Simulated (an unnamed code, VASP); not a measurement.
# SiC (Moissanite 3C) in two plane-wave programs

One calculation is typed for both programs; each brings its own data sets. How far apart do they land? The cell is taken from a series of runs on this material, whose earlier steps may have relaxed, scaled, displaced or heated it; both programs get it as it stands.

Program: the unnamed code. Level of theory: plane waves, with VASP 6.6.1 beside it; PBE. Results are calculated unless marked as measured.

### 1. Starting point

Symmetry: I-4m2, No. 119, tetragonal system. Conventional cell: a = 3.035 Å, b = 3.035 Å, c = 4.437 Å, α = 90.00°, β = 90.00°, γ = 90.00°. C has 4 Si at 1.88 Å nearest. Si has 4 C at 1.88 Å nearest. Farther neighbours are not listed.

As a file:

```
C Si
1.0
     0.00000    2.14606    2.21839
     2.14606    0.00000    2.21839
     2.14606    2.14606    0.00000
C Si
1 1
Direct
  0.75000 0.75000 0.75000
  0.00000 0.00000 0.00000
```

### 2. VASP: zone-centre phonons, PBE, pair 1

Second derivatives magnify differences that forces hide, and they need a tight electronic threshold.

Lines of VASP's logs that name or quote its potential files are left out.

Input file INCAR:

```
SYSTEM = SiC
PREC = Accurate
ENCUT = 600
EDIFF = 1E-08
NELM = 120
ISMEAR = 0
SIGMA = 0.01
LREAL = .FALSE.
ALGO = Normal
GGA = PE
NBANDS = 10
LORBIT = 11
LWAVE = .FALSE.
LCHARG = .FALSE.
ISIF = 2
IBRION = 8
LEPSILON = .TRUE.
LASPH = .TRUE.
GGA_COMPAT = .FALSE.
EFERMI = MIDGAP
KPAR = 2
```

Input file POSCAR:

```
SiC
1.0
    0.0000000000      2.1460592480      2.2183851073
    2.1460592480      0.0000000000      2.2183851073
    2.1460592480      2.1460592480      0.0000000000
C Si
1 1
Direct
    0.7500000000      0.7500000000      0.7500000000
    0.0000000000      0.0000000000      0.0000000000
```

Input file KPOINTS:

```
Automatic mesh
0
Gamma
12 12 12
0 0 0
```

Potentials, in the order of the species: C and Si (PBE family, release 64).

Started as:

```
> mpirun -np 2 vasp_std
```

Numbers of over 12 decimals in the logs are rounded to 6 here.

Log:

```text
[banner, memory and clock lines left out]
running    2 mpi-ranks, on    1 nodes
 distrk:  each k-point on    1 cores,    2 groups
 distr:  one band on    1 cores,    1 groups

 POSCAR found type information on POSCAR C Si
 POSCAR found :  2 types and       2 ions
 LDA part: xc-table for (Slater+PW92), standard interpolation
 POSCAR, INCAR and KPOINTS ok, starting setup
 FFT: planning ... GRIDC
 FFT: planning ... GRID_SOFT
 FFT: planning ... GRID
 WAVECAR not read
 entering main loop
       N       E                     dE             d eps       ncg     rms          rms(c)
DAV:   1     0.715334850709E+01    0.71533E+01   -0.44002E+03  3334   0.766E+02
DAV:   2    -0.161363700832E+02   -0.23290E+02   -0.21708E+02  4270   0.119E+02
DAV:   3    -0.169241311828E+02   -0.78776E+00   -0.78606E+00  3844   0.195E+01
DAV:   4    -0.169275927840E+02   -0.34616E-02   -0.34612E-02  3708   0.158E+00
DAV:   5    -0.169276092311E+02   -0.16447E-04   -0.16447E-04  3756   0.104E-01    0.893E+00
DAV:   6    -0.151010099154E+02    0.18266E+01   -0.67637E+00  3402   0.126E+01    0.395E+00
DAV:   7    -0.150466981784E+02    0.54312E-01   -0.38929E-01  3918   0.386E+00    0.180E+00
DAV:   8    -0.150388778341E+02    0.78203E-02   -0.20800E-02  3378   0.104E+00    0.163E-01
DAV:   9    -0.150390136326E+02   -0.13580E-03   -0.14552E-03  4258   0.235E-01    0.112E-01
DAV:  10    -0.150391175294E+02   -0.10390E-03   -0.20262E-04  3604   0.960E-02    0.243E-02
DAV:  11    -0.150391196134E+02   -0.20840E-05   -0.35882E-05  3752   0.339E-02    0.584E-03
DAV:  12    -0.150391199984E+02   -0.38493E-06   -0.14218E-06  3476   0.818E-03    0.102E-03
DAV:  13    -0.150391200469E+02   -0.48496E-07   -0.71752E-08  3668   0.209E-03    0.107E-03
DAV:  14    -0.150391200358E+02    0.11094E-07   -0.59241E-09  2122   0.556E-04    0.379E-04
DAV:  15    -0.150391200373E+02   -0.15202E-08   -0.65343E-10  1686   0.201E-04
   1 F= -.15039120E+02 E0= -.15039120E+02  d E =0.000000E+00
 Linear response reoptimize wavefunctions to high precision
DAV:   1    -0.150391200380E+02   -0.74397E-09   -0.47834E-11  1884   0.555E-05
DAV:   2    -0.150391200380E+02   -0.92086E-11   -0.35042E-12  1660   0.169E-05
 Linear response G [H, r] |phi>, progress :
  Direction:   1
       N       E                     dE             d eps       ncg     rms
RMM:   1    -0.383938493662E+02   -0.38394E+02   -0.19523E+01  8389   0.439E+01
RMM:   2    -0.311364072016E+02    0.72574E+01   -0.22989E+00  5222   0.111E+01
RMM:   3    -0.311379175867E+02   -0.15104E-02   -0.26818E-02  5384   0.107E+00
RMM:   4    -0.311374266200E+02    0.49097E-03   -0.68157E-04  5733   0.123E-01
RMM:   5    -0.311373919169E+02    0.34703E-04   -0.48169E-05  5626   0.160E-02
RMM:   6    -0.311373881482E+02    0.37686E-05   -0.47539E-06  5926   0.223E-03
RMM:   7    -0.311373877628E+02    0.38540E-06   -0.21738E-06  5460   0.367E-04
RMM:   8    -0.311373876991E+02    0.63772E-07   -0.26818E-07  4696   0.991E-05
RMM:   9    -0.311373877049E+02   -0.58411E-08    0.19504E-07  3975   0.693E-05
RMM:  10    -0.311373877050E+02   -0.57881E-10    0.91568E-07  3552   0.684E-05
RMM:  11    -0.311373877051E+02   -0.13288E-09   -0.10518E-06  2938   0.689E-05
RMM:  12    -0.311373877056E+02   -0.54162E-09    0.18633E-06  2261   0.688E-05
 Linear response G [H, r] |phi>, progress :
  Direction:   2
       N       E                     dE             d eps       ncg     rms
RMM:   1    -0.315331471356E+02   -0.31533E+02    0.19018E+01  8291   0.418E+01
RMM:   2    -0.271354423057E+02    0.43977E+01   -0.18258E+00  5173   0.998E+00
RMM:   3    -0.271360739029E+02   -0.63160E-03   -0.22032E-02  5358   0.955E-01
RMM:   4    -0.271356608190E+02    0.41308E-03   -0.58216E-04  5696   0.109E-01
RMM:   5    -0.271356299192E+02    0.30900E-04   -0.43534E-05  5631   0.144E-02
RMM:   6    -0.271356265335E+02    0.33857E-05   -0.46058E-06  5888   0.203E-03
RMM:   7    -0.271356261495E+02    0.38401E-06   -0.10415E-06  5365   0.333E-04
RMM:   8    -0.271356261179E+02    0.31553E-07   -0.32933E-07  4684   0.873E-05
RMM:   9    -0.271356261199E+02   -0.20212E-08   -0.46650E-08  3980   0.589E-05
 Linear response G [H, r] |phi>, progress :
  Direction:   3
       N       E                     dE             d eps       ncg     rms
RMM:   1    -0.345707946785E+02   -0.34571E+02   -0.21857E+00  8226   0.423E+01
RMM:   2    -0.291174007078E+02    0.54534E+01   -0.19732E+00  5152   0.103E+01
RMM:   3    -0.291180597669E+02   -0.65906E-03   -0.21049E-02  5303   0.991E-01
RMM:   4    -0.291178612016E+02    0.19857E-03   -0.24793E-04  5566   0.114E-01
RMM:   5    -0.291178621939E+02   -0.99226E-06   -0.44207E-06  5534   0.149E-02
RMM:   6    -0.291178623096E+02   -0.11578E-06   -0.43077E-07  5681   0.211E-03
RMM:   7    -0.291178623084E+02    0.12575E-08   -0.12168E-06  5218   0.345E-04
RMM:   8    -0.291178623613E+02   -0.52946E-07   -0.54579E-07  4509   0.906E-05
RMM:   9    -0.291178623543E+02    0.70122E-08   -0.46817E-07  3787   0.615E-05
[...]
Direction:   3
       N       E                     dE             d eps       ncg     rms          rms(c)
RMM:   1    -0.347476739853E+00   -0.34748E+00   -0.13825E+00  7406   0.253E+00
RMM:   2    -0.355063632111E+00   -0.75869E-02   -0.23681E-03  5178   0.352E-01
RMM:   3    -0.355079326040E+00   -0.15694E-04   -0.13317E-05  5242   0.237E-02
[...]
RMM:   2    -0.355063614333E+00   -0.75876E-02   -0.23681E-03  8927   0.352E-01    0.870E-01
RMM:   3    -0.348947638940E+00    0.61160E-02   -0.47862E-03  8981   0.424E-01    0.515E-01
RMM:   4    -0.363718102520E+00   -0.14770E-01   -0.59431E-03  8983   0.486E-01    0.878E-02
RMM:   5    -0.367462713463E+00   -0.37446E-02   -0.15983E-04  9015   0.948E-02    0.127E-02
RMM:   6    -0.367647575151E+00   -0.18486E-03   -0.20508E-06  9423   0.111E-02    0.598E-03
RMM:   7    -0.367770462021E+00   -0.12289E-03   -0.62681E-07  9095   0.651E-03    0.487E-04
RMM:   8    -0.367775833323E+00   -0.53713E-05   -0.78447E-09  9776   0.602E-04    0.193E-04
RMM:   9    -0.367775154098E+00    0.67922E-06   -0.19926E-09  9229   0.327E-04    0.337E-05
RMM:  10    -0.367775405595E+00   -0.25150E-06    0.15883E-12  5955   0.311E-05    0.897E-06
 change of polarisation eV/A/(eV/A) component  3 :     0.216     0.070     0.683
 dielectric tensor                  component  3 :     1.911     0.623     7.048
 Linear response DOF=           4
 Linear response progress:
  Degree of freedom:   1/  4
       N       E                     dE             d eps       ncg     rms          rms(c)
RMM:   1    -0.127064758490E+00   -0.12706E+00    0.62549E-02 21232   0.206E+00
RMM:   2    -0.124402046796E+00    0.26627E-02   -0.23727E-03 14524   0.398E-01    0.200E-01
RMM:   3    -0.124581809527E+00   -0.17976E-03   -0.70539E-04 14316   0.169E-01    0.994E-02
RMM:   4    -0.125728747647E+00   -0.11469E-02   -0.55327E-04 14317   0.144E-01    0.196E-02
RMM:   5    -0.125725939045E+00    0.28086E-05   -0.78919E-06 15323   0.229E-02    0.178E-03
RMM:   6    -0.125733660797E+00   -0.77218E-05   -0.90410E-08 15852   0.236E-03    0.969E-04
RMM:   7    -0.125728885682E+00    0.47751E-05   -0.11443E-08 15625   0.856E-04    0.747E-05
RMM:   8    -0.125729778274E+00   -0.89259E-06   -0.51597E-10 16231   0.123E-04    0.324E-05
RMM:   9    -0.125729701204E+00    0.77071E-07   -0.18589E-10 16154   0.537E-05    0.467E-06
RMM:  10    -0.125729686028E+00    0.15176E-07   -0.61799E-10 16716   0.769E-06    0.272E-06
RMM:  11    -0.125729695638E+00   -0.96102E-08   -0.31096E-09 14180   0.690E-06    0.214E-07
 first order change of Fermi-energy   0.68480E-04
 force on displaced ion       1 direction 1 : -19.565   0.000   0.000
 Born effective charge ion    1 direction 1 :  -2.686   0.000   0.000
 Linear response progress:
  Degree of freedom:   2/  4
       N       E                     dE             d eps       ncg     rms          rms(c)
RMM:   1    -0.126668567243E+00   -0.12667E+00    0.71072E-02 12387   0.207E+00
RMM:   2    -0.124232548798E+00    0.24360E-02   -0.23318E-03  8595   0.394E-01    0.205E-01
RMM:   3    -0.124364527407E+00   -0.13198E-03   -0.75199E-04  8378   0.173E-01    0.102E-01
RMM:   4    -0.125512530578E+00   -0.11480E-02   -0.59412E-04  8381   0.149E-01    0.198E-02
RMM:   5    -0.125498304875E+00    0.14226E-04   -0.92757E-06  8942   0.241E-02    0.187E-03
RMM:   6    -0.125506961783E+00   -0.86569E-05   -0.10260E-07  9248   0.250E-03    0.100E-03
RMM:   7    -0.125501948041E+00    0.50137E-05   -0.10207E-08  9153   0.839E-04    0.740E-05
RMM:   8    -0.125502831462E+00   -0.88342E-06   -0.56622E-10  9475   0.123E-04    0.345E-05
RMM:   9    -0.125502767460E+00    0.64001E-07   -0.31520E-10  9457   0.522E-05    0.464E-06
RMM:  10    -0.125502750050E+00    0.17411E-07   -0.84982E-10  9796   0.828E-06    0.284E-06
RMM:  11    -0.125502762139E+00   -0.12089E-07   -0.10128E-09  8329   0.726E-06    0.398E-07
RMM:  12    -0.125502759348E+00    0.27909E-08   -0.83440E-10  6115   0.306E-06    0.125E-07
 first order change of Fermi-energy   0.10811E+01
 force on displaced ion       1 direction 3 :   0.000   0.000 -19.913
 Born effective charge ion    1 direction 3 :   0.000   0.000  -2.753
 Linear response progress:
  Degree of freedom:   3/  4
       N       E                     dE             d eps       ncg     rms          rms(c)
RMM:   1    -0.160258417715E-01   -0.16026E-01   -0.82853E-03 23154   0.854E-01
RMM:   2    -0.138698621946E-01    0.21560E-02   -0.58009E-04 14617   0.191E-01    0.125E-01
RMM:   3    -0.137741423127E-01    0.95720E-04   -0.43793E-05 14947   0.488E-02    0.725E-02
RMM:   4    -0.138216406038E-01   -0.47498E-04   -0.50751E-05 14863   0.539E-02    0.891E-03
RMM:   5    -0.138013422636E-01    0.20298E-04   -0.19685E-06 15302   0.111E-02    0.182E-03
RMM:   6    -0.137968127883E-01    0.45295E-05   -0.33808E-08 15582   0.147E-03    0.732E-04
RMM:   7    -0.137951466981E-01    0.16661E-05   -0.80717E-09 15654   0.402E-04    0.113E-04
RMM:   8    -0.137951926484E-01   -0.45950E-07   -0.18567E-09 15911   0.998E-05    0.158E-05
RMM:   9    -0.137952149531E-01   -0.22305E-07    0.47811E-10 16304   0.281E-05    0.998E-06
RMM:  10    -0.137951896612E-01    0.25292E-07    0.20112E-09 16209   0.760E-06    0.750E-07
RMM:  11    -0.137951893366E-01    0.32455E-09    0.22033E-09 12003   0.219E-06    0.214E-07
 first order change of Fermi-energy  -0.93242E-05
 force on displaced ion       2 direction 1 : -19.566   0.000  -0.000
 Born effective charge ion    2 direction 1 :   2.685   0.000   0.000
 Linear response progress:
  Degree of freedom:   4/  4
       N       E                     dE             d eps       ncg     rms          rms(c)
RMM:   1    -0.161545294301E-01   -0.16155E-01   -0.38056E-03 13236   0.873E-01
RMM:   2    -0.142700075569E-01    0.18845E-02   -0.59822E-04  8674   0.192E-01    0.130E-01
RMM:   3    -0.141871142395E-01    0.82893E-04   -0.54080E-05  8782   0.518E-02    0.748E-02
RMM:   4    -0.142619749171E-01   -0.74861E-04   -0.56598E-05  8754   0.552E-02    0.970E-03
RMM:   5    -0.142430673010E-01    0.18908E-04   -0.22243E-06  8936   0.116E-02    0.188E-03
RMM:   6    -0.142389734679E-01    0.40938E-05   -0.34098E-08  9107   0.144E-03    0.796E-04
RMM:   7    -0.142372418117E-01    0.17317E-05   -0.30085E-09  9135   0.425E-04    0.111E-04
RMM:   8    -0.142373039412E-01   -0.62129E-07   -0.92343E-10  9325   0.936E-05    0.182E-05
RMM:   9    -0.142373241136E-01   -0.20172E-07   -0.23239E-09  9482   0.286E-05    0.102E-05
RMM:  10    -0.142372994046E-01    0.24709E-07   -0.29819E-09  9402   0.727E-06    0.972E-07
RMM:  11    -0.142372989029E-01    0.50166E-09   -0.19124E-10  6994   0.211E-06    0.238E-07
 first order change of Fermi-energy  -0.10802E+01
 force on displaced ion       2 direction 3 :   0.000   0.000 -19.913
 Born effective charge ion    2 direction 3 :   0.000   0.000   2.752
 Born effective charges drift removed
 Linear response finished
```

Hardware: 2 MPI ranks of Intel Xeon Platinum 8488C (Sapphire Rapids), shared host.

Parts of OUTCAR (step 2):

```text
ion  position               nearest neighbor table
   1  0.750  0.750  0.750-   2 1.88   2 1.88   2 1.88   2 1.88
   2  0.000  0.000  0.000-   1 1.88   1 1.88   1 1.88   1 1.88

  LATTYP: Found a body centered tetragonal cell.
 ALAT       =     3.0349860942
 C/A-ratio  =     1.4618749730

 Subroutine GETGRP returns: Found  8 space group operations
 (whereof  8 operations were pure point group operations)

The static configuration has the point symmetry D_2d.

 Found    163 irreducible k-points:

   k-points           NKPTS =    163   k-points in BZ     NKDIM =    163   number of bands    NBANDS=     10

   dimension x,y,z NGX =    28 NGY =   28 NGZ =   24
   dimension x,y,z NGXF=    56 NGYF=   56 NGZF=   48

   ENCUT  =  600.0 eV  44.10 Ry    6.64 a.u.   6.16  6.16  6.06*2*pi/ulx,y,z

   NELECT =       8.0000    total number of electrons

 k-points in reciprocal lattice and weights: Automatic mesh
   0.00000000  0.00000000  0.00000000       0.001
   0.08333333  0.00000000  0.00000000       0.005
   0.16666667  0.00000000  0.00000000       0.005
   0.25000000 -0.00000000  0.00000000       0.005
   0.33333333 -0.00000000  0.00000000       0.005
   0.41666667 -0.00000000  0.00000000       0.005
   0.50000000 -0.00000000  0.00000000       0.002
   0.08333333  0.08333333  0.00000000       0.001
   0.16666667  0.08333333  0.00000000       0.005
[...]
-0.33333333  0.16666667  0.50000000       0.002
  -0.25000000  0.25000000  0.50000000       0.001

 average (electrostatic) potential at core
       1 -44.6062       2 -80.2035

  Total        1.1392840      1.1392840     -0.0298228      0.0000000     -0.0000000      0.0000000
  in kB       89.3289484     89.3289484     -2.3383475      0.0000000     -0.0000000      0.0000000
  external PRESSURE =      58.7731831 kB  Pullay stress =       0.0000000 kB

  energy-cutoff  :      600.00
  volume of cell :       20.43
      direct lattice vectors                 reciprocal lattice vectors
     0.000000000  2.146059248  2.218385107    -0.232985180  0.232985180  0.225389180
     2.146059248  0.000000000  2.218385107     0.232985180 -0.232985180  0.225389180
     2.146059248  2.146059248  0.000000000     0.232985180  0.232985180 -0.225389180

 POSITION                                       TOTAL-FORCE (eV/Angst)
 -----------------------------------------------------------------------------------
      3.21909      3.21909      3.32758         0.000000      0.000000     -0.000000
      0.00000      0.00000      0.00000        -0.000000     -0.000000      0.000000
 -----------------------------------------------------------------------------------
    total drift:                               -0.000000     -0.000000     -0.000000

 MACROSCOPIC STATIC DIELECTRIC TENSOR (including local field effects in DFT)
 ------------------------------------------------------
           6.906823     0.000000     0.000000
          -0.000000     6.906823     0.000000
           0.000000    -0.000000     7.047973
 ------------------------------------------------------

 PIEZOELECTRIC TENSOR (including local field effects)  for field in x, y, z        (C/m^2)
          XX          YY          ZZ          XY          YZ          ZX
  --------------------------------------------------------------------------------
  x     0.00000     0.00000     0.00000     0.00000     1.00324     0.00000
  y     0.00000     0.00000     0.00000     0.00000     0.00000     1.00324
  z     0.00000     0.00000     0.00000     0.97176     0.00000     0.00000

 BORN EFFECTIVE CHARGES (including local field effects) (in |e|, cummulative output)
 ---------------------------------------------------------------------------------
 ion    1
    1    -2.68559     0.00000     0.00000
    2     0.00000    -2.68559     0.00000
    3     0.00000     0.00000    -2.75271
 ion    2
    1     2.68559     0.00000     0.00000
    2     0.00000     2.68559     0.00000
    3     0.00000     0.00000     2.75271

 Eigenvectors and eigenvalues of the dynamical matrix
 ----------------------------------------------------

   1 f  =   24.051657 THz   151.121015 2PiTHz  802.276908 cm-1    99.469614 meV
             X         Y         Z           dx          dy          dz
      3.219089  3.219089  3.327578     0.000000    0.000000    0.836923
      0.000000  0.000000  0.000000     0.000000    0.000000   -0.547321

   2 f  =   23.840447 THz   149.793944 2PiTHz  795.231699 cm-1    98.596120 meV
             X         Y         Z           dx          dy          dz
      3.219089  3.219089  3.327578     0.836921   -0.000000    0.000000
      0.000000  0.000000  0.000000    -0.547324    0.000000    0.000000

   3 f  =   23.840447 THz   149.793944 2PiTHz  795.231699 cm-1    98.596120 meV
             X         Y         Z           dx          dy          dz
      3.219089  3.219089  3.327578    -0.000000   -0.836921    0.000000
      0.000000  0.000000  0.000000     0.000000    0.547324    0.000000

   4 f/i=    0.000098 THz     0.000615 2PiTHz    0.003267 cm-1     0.000405 meV
             X         Y         Z           dx          dy          dz
      3.219089  3.219089  3.327578     0.000000    0.000000   -0.547321
      0.000000  0.000000  0.000000     0.000000    0.000000   -0.836923

   5 f/i=    0.000202 THz     0.001267 2PiTHz    0.006728 cm-1     0.000834 meV
             X         Y         Z           dx          dy          dz
      3.219089  3.219089  3.327578    -0.374875   -0.398788    0.000000
      0.000000  0.000000  0.000000    -0.573227   -0.609793    0.000000

   6 f/i=    0.000202 THz     0.001267 2PiTHz    0.006728 cm-1     0.000834 meV
             X         Y         Z           dx          dy          dz
      3.219089  3.219089  3.327578    -0.398788    0.374875    0.000000
      0.000000  0.000000  0.000000    -0.609793    0.573227    0.000000

 MACROSCOPIC STATIC DIELECTRIC TENSOR IONIC CONTRIBUTION
 ------------------------------------------------------
           3.264465     0.000000     0.000000
           0.000000     3.264465     0.000000
           0.000000     0.000000     3.369722
 ------------------------------------------------------

 ELASTIC MODULI CONTR FROM IONIC RELAXATION (kBar)
 Direction    XX          YY          ZZ          XY          YZ          ZX
 --------------------------------------------------------------------------------
 XX           0.0000      0.0000      0.0000      0.0000      0.0000      0.0000
 YY           0.0000      0.0000      0.0000      0.0000      0.0000      0.0000
 ZZ           0.0000      0.0000      0.0000      0.0000      0.0000      0.0000
 XY           0.0000      0.0000      0.0000   -294.2360      0.0000      0.0000
 YZ           0.0000      0.0000      0.0000      0.0000   -296.4581      0.0000
 ZX           0.0000      0.0000      0.0000      0.0000      0.0000   -285.4050
 --------------------------------------------------------------------------------

 PIEZOELECTRIC TENSOR IONIC CONTR  for field in x, y, z        (C/m^2)
          XX          YY          ZZ          XY          YZ          ZX
  --------------------------------------------------------------------------------
  x     0.00000     0.00000     0.00000     0.00000    -0.92568     0.00000
  y     0.00000     0.00000     0.00000     0.00000     0.00000    -0.90826
  z     0.00000     0.00000     0.00000    -0.93695     0.00000     0.00000
```

(Part 1 of 2 ends here.)

[Lines on the potential files, build, host, timing and source positions are cut from VASP's logs without a mark.]

[Logs are printed without paths, hosts, clocks, repeated set-up lines and the standing remarks that a program may print on its own settings, such as how far it seeks lower states.]

[Hosts, paths, dates, database ids (printed as entryN), source tags and the programs' standing remarks are cut or masked in the printed files.]

[VASP runs that did not converge can be left out without a line of their own.]
